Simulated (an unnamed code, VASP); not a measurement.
# TaC in two plane-wave programs, part 3 of 3

One calculation is typed for both programs; each brings its own data sets. How far apart do they land? The cell is taken from a series of runs on this material, whose earlier steps may have relaxed, scaled, displaced or heated it; both programs get it as it stands.

VASP 6.6.1 and the unnamed code.

So far: The structure; the unnamed code: zone-centre phonons, PBEsol, pair 1; VASP: zone-centre phonons, PBEsol, pair 1; Differences.

## Step 5: VASP: zone-centre phonons, PBEsol, pair 2

Level of this step: PBEsol; plane waves and PAW (C, Ta_pv) (VASP).

Second derivatives magnify differences that forces hide, and they need a tight electronic threshold. The cell compared in this pair holds 22.53 Å³, against 22.37 Å³ for the pair before.

The input, INCAR:

```
SYSTEM = TaC
PREC = Accurate
ENCUT = 600
EDIFF = 1E-08
NELM = 120
ISMEAR = 1
SIGMA = 0.2
LREAL = .FALSE.
ALGO = Normal
GGA = PS
NBANDS = 13
LASPH = .TRUE.
LORBIT = 11
LWAVE = .FALSE.
LCHARG = .FALSE.
ISIF = 2
IBRION = 8
GGA_COMPAT = .FALSE.
KPAR = 2
```

The input, POSCAR:

```
TaC
1.0
    0.0000000000      2.2088252908      2.3085518707
    2.2088252908      0.0000000000      2.3085518707
    2.2088252908      2.2088252908      0.0000000000
C Ta
1 1
Direct
    0.5000000000      0.5000000000      0.5000000000
    0.0000000000      0.0000000000      0.0000000000
```

The input, KPOINTS:

```
Automatic mesh
0
Gamma
16 16 16
0 0 0
```

The projector-augmented-wave data sets are C and Ta_pv (PBE family, release 64).

Started as:

```
$ mpirun -np 2 vasp_std
```

Numbers of over 12 decimals in the logs are rounded to 6 here.

The log of the run:

```text
[banner, memory and clock lines left out]
running    2 mpi-ranks, on    1 nodes
[...]
[... a notice as in an earlier step ...]

 LDA part: xc-table for (Slater+PW92), standard interpolation
 POSCAR, INCAR and KPOINTS ok, starting setup
[...]
entering main loop
       N       E                     dE             d eps       ncg     rms          rms(c)
DAV:   1     0.860353200026E+02    0.86035E+02   -0.86094E+03  9082   0.125E+03
DAV:   2    -0.236239727234E+02   -0.10966E+03   -0.10488E+03 10924   0.316E+02
DAV:   3    -0.267037697512E+02   -0.30798E+01   -0.30424E+01 11179   0.469E+01
DAV:   4    -0.267284517832E+02   -0.24682E-01   -0.24653E-01  9979   0.440E+00
[...]
DAV:  13    -0.234561496008E+02    0.37586E-06   -0.27793E-07 10774   0.409E-03    0.228E-03
DAV:  14    -0.234561496137E+02   -0.12814E-07   -0.30177E-08  9585   0.186E-03    0.129E-04
DAV:  15    -0.234561496052E+02    0.84244E-08   -0.59204E-10  4812   0.278E-04
   1 F= -.23456150E+02 E0= -.23455782E+02  d E =-.110227E-02
[...]
RMM:  11    -0.167914529224E+00   -0.24166E-06   -0.14019E-07 33180   0.219E-04    0.327E-06
RMM:  12    -0.167914546993E+00   -0.17769E-07   -0.94186E-08 33853   0.120E-04    0.214E-06
RMM:  13    -0.167914537983E+00    0.90103E-08   -0.50727E-08 30615   0.708E-05    0.380E-06
 first order change of Fermi-energy   0.39822E-04
 force on displaced ion       2 direction 1 : -13.991   0.000   0.000
 Linear response progress:
  Degree of freedom:   4/  4
       N       E                     dE             d eps       ncg     rms          rms(c)
RMM:   1    -0.146877140585E+00   -0.14688E+00    0.10623E+01  9489   0.262E+01
RMM:   2    -0.174784259766E+00   -0.27907E-01   -0.28911E-02 14022   0.163E+00    0.100E-01
RMM:   3    -0.173915797280E+00    0.86846E-03   -0.16759E-03 16688   0.300E-01    0.496E-02
RMM:   4    -0.173220926051E+00    0.69487E-03   -0.20566E-04 17809   0.107E-01    0.194E-02
[...]
RMM:  11    -0.172946016432E+00   -0.12814E-06   -0.14795E-07 18998   0.162E-04    0.828E-06
RMM:  12    -0.172946164661E+00   -0.14823E-06   -0.88756E-08 17366   0.983E-05    0.712E-07
RMM:  13    -0.172946172207E+00   -0.75456E-08   -0.43044E-08 19320   0.522E-05    0.735E-07
 first order change of Fermi-energy   0.92304E-04
 force on displaced ion       2 direction 3 :   0.000   0.000  -7.459
 Linear response finished
```

OUTCAR, selected parts (step 5):

```text
  Total        0.1021724      0.1021724     -3.3577789      0.0000000      0.0000000      0.0000000
  in kB        7.2669442      7.2669442   -238.8197935      0.0000000      0.0000000      0.0000000
  external PRESSURE =     -74.7619684 kB  Pullay stress =       0.0000000 kB

 POSITION                                       TOTAL-FORCE (eV/Angst)
 -----------------------------------------------------------------------------------
      2.20883      2.20883      2.30855        -0.000000      0.000000      0.000000
      0.00000      0.00000      0.00000         0.000000     -0.000000     -0.000000
 -----------------------------------------------------------------------------------
    total drift:                                0.000000      0.000000      0.000000

[... 1 part as in an earlier step ...]

[... 1 further part left out ...]
```

## Step 6: unnamed code: zone-centre phonons, PBEsol, pair 2

The same cell, functional, mesh and smearing now go to the unnamed code, which takes its cutoff from its data sets.

The cell is taken from a series of runs on this material, whose earlier steps may have relaxed, scaled, displaced or heated it; both programs get it as it stands.

The input, input.yaml:

```yaml
crystal:
  lattice:
    - [0.0, 2.2088252908, 2.3085518707]
    - [2.2088252908, 0.0, 2.3085518707]
    - [2.2088252908, 2.2088252908, 0.0]
  atoms:
    - { symbol: C, position: [0.5, 0.5, 0.5] }
    - { symbol: Ta, position: [0.0, 0.0, 0.0] }
kpoints:
  mp_grid: { grid: [16, 16, 16] }
hamiltonian:
  xc: pbesol
  pseudopotentials: { kind: paw, paw: { folder: soft_1 }, xc_functional: pbe }
scf:
  occupations: { method: methfessel_paxton, width: 0.2 }
output:
  eigenvalues: true
phonons:
  method: dfpt
```

Started as:

```
$ dft run input.yaml --threads 4 --pin off --max-ram 10240MiB --backend cpu --events-out ev --progress --plain --runs-dir out
```

The log of the run:

```text
[...]
Crystal: 2 atoms, lattice volume = 22.526 Å³
Basis set: ecut = 420 eV, 427 PW (Γ), exchange–correlation on 48×48×48 points (8 copies of the dense FFT grid, shifted against one another)
Bands: 13, of which v1, the nominal top of the filled ones, is band 9 counted from 1 (8 counted from 0)
Symmetry: 16 space group operations
k-points: 621 of 4096 (irreducible under 8 space group operations)
[...]
k-point 2: bands = [... 5 lower, 16.4178, 16.7939, 17.0748, 18.6261, 18.7950, 19.6573, 21.7607, 22.4403, ... 4 higher]
  k-point 620: bands = [... 5 lower, 14.4440, 14.9319, 17.8095, 17.8095, 21.8920, 23.3297, 23.3297, 25.6208, ... 4 higher]
[...]
ASR residual: 1.131e-4 → 0.000e0 eV/Å²; symmetrization residual: 1.141e-6 eV/Å²
  ASR residual per site (eV/Å²): 1.13e-4 2.38e-5
  Γ frequencies (cm⁻¹): 0.00 0.00 0.00 424.28 580.03 580.03
[...]
[key lines of the parts left out:]
SCF converged after 8 iterations
Free energy (F): -10055.388834 eV
Fermi energy:    19.349714 eV
```

Elapsed: 65 s, on 4 threads of Intel Xeon at 2.50GHz (Skylake/Cascade Lake), shared host; peak memory 0.85 GiB.

## Step 7: Comparison

What differs besides the data sets and the points named for the pairs above, as far as they apply: the data sets hold 17 valence electrons in the unnamed code (on its PAW soft_1 files) and 15 in VASP. Total energies have different zeros and are not compared.

Both answers:

| quantity | unnamed code | VASP | difference |
| --- | --- | --- | --- |
| optical mode 1 (cm⁻¹) | 424.3 | 424.3 | -0.01 % |
| optical mode 2 to 3 (cm⁻¹) | 580.0 | 581.1 | -0.19 % |

Modes are paired by rising frequency, not by their patterns, so a pair may set unlike modes beside each other; they are those without the splitting of longitudinal modes.

## Step 8: Outcome

```
r.m.s. difference of the optical zone-centre modes, each program's sorted by frequency (zone-centre phonons, PBEsol, pair 1) : 0.91 cm⁻¹
r.m.s. difference of the optical zone-centre modes, each program's sorted by frequency (zone-centre phonons, PBEsol, pair 2) : 0.91 cm⁻¹
```

What this shows: The r.m.s. difference of the optical zone-centre modes, each program's sorted by frequency is 0.91 cm⁻¹ (zone-centre phonons, PBEsol, pair 1). The data sets hold unlike numbers of valence electrons (17 in the unnamed code and 15 in VASP), so part of the differences may come from the potentials. How closely two codes agree says nothing of how well the functional describes the real material.

[Lines on the potential files, build, host, timing and source positions are cut from VASP's logs without a mark.]

[Logs are printed without paths, hosts, clocks, repeated set-up lines and the standing remarks that a program may print on its own settings, such as how far it seeks lower states.]

[Hosts, paths, dates, database ids (printed as entryN), source tags and the programs' standing remarks are cut or masked in the printed files.]

[VASP runs that did not converge can be left out without a line of their own.]
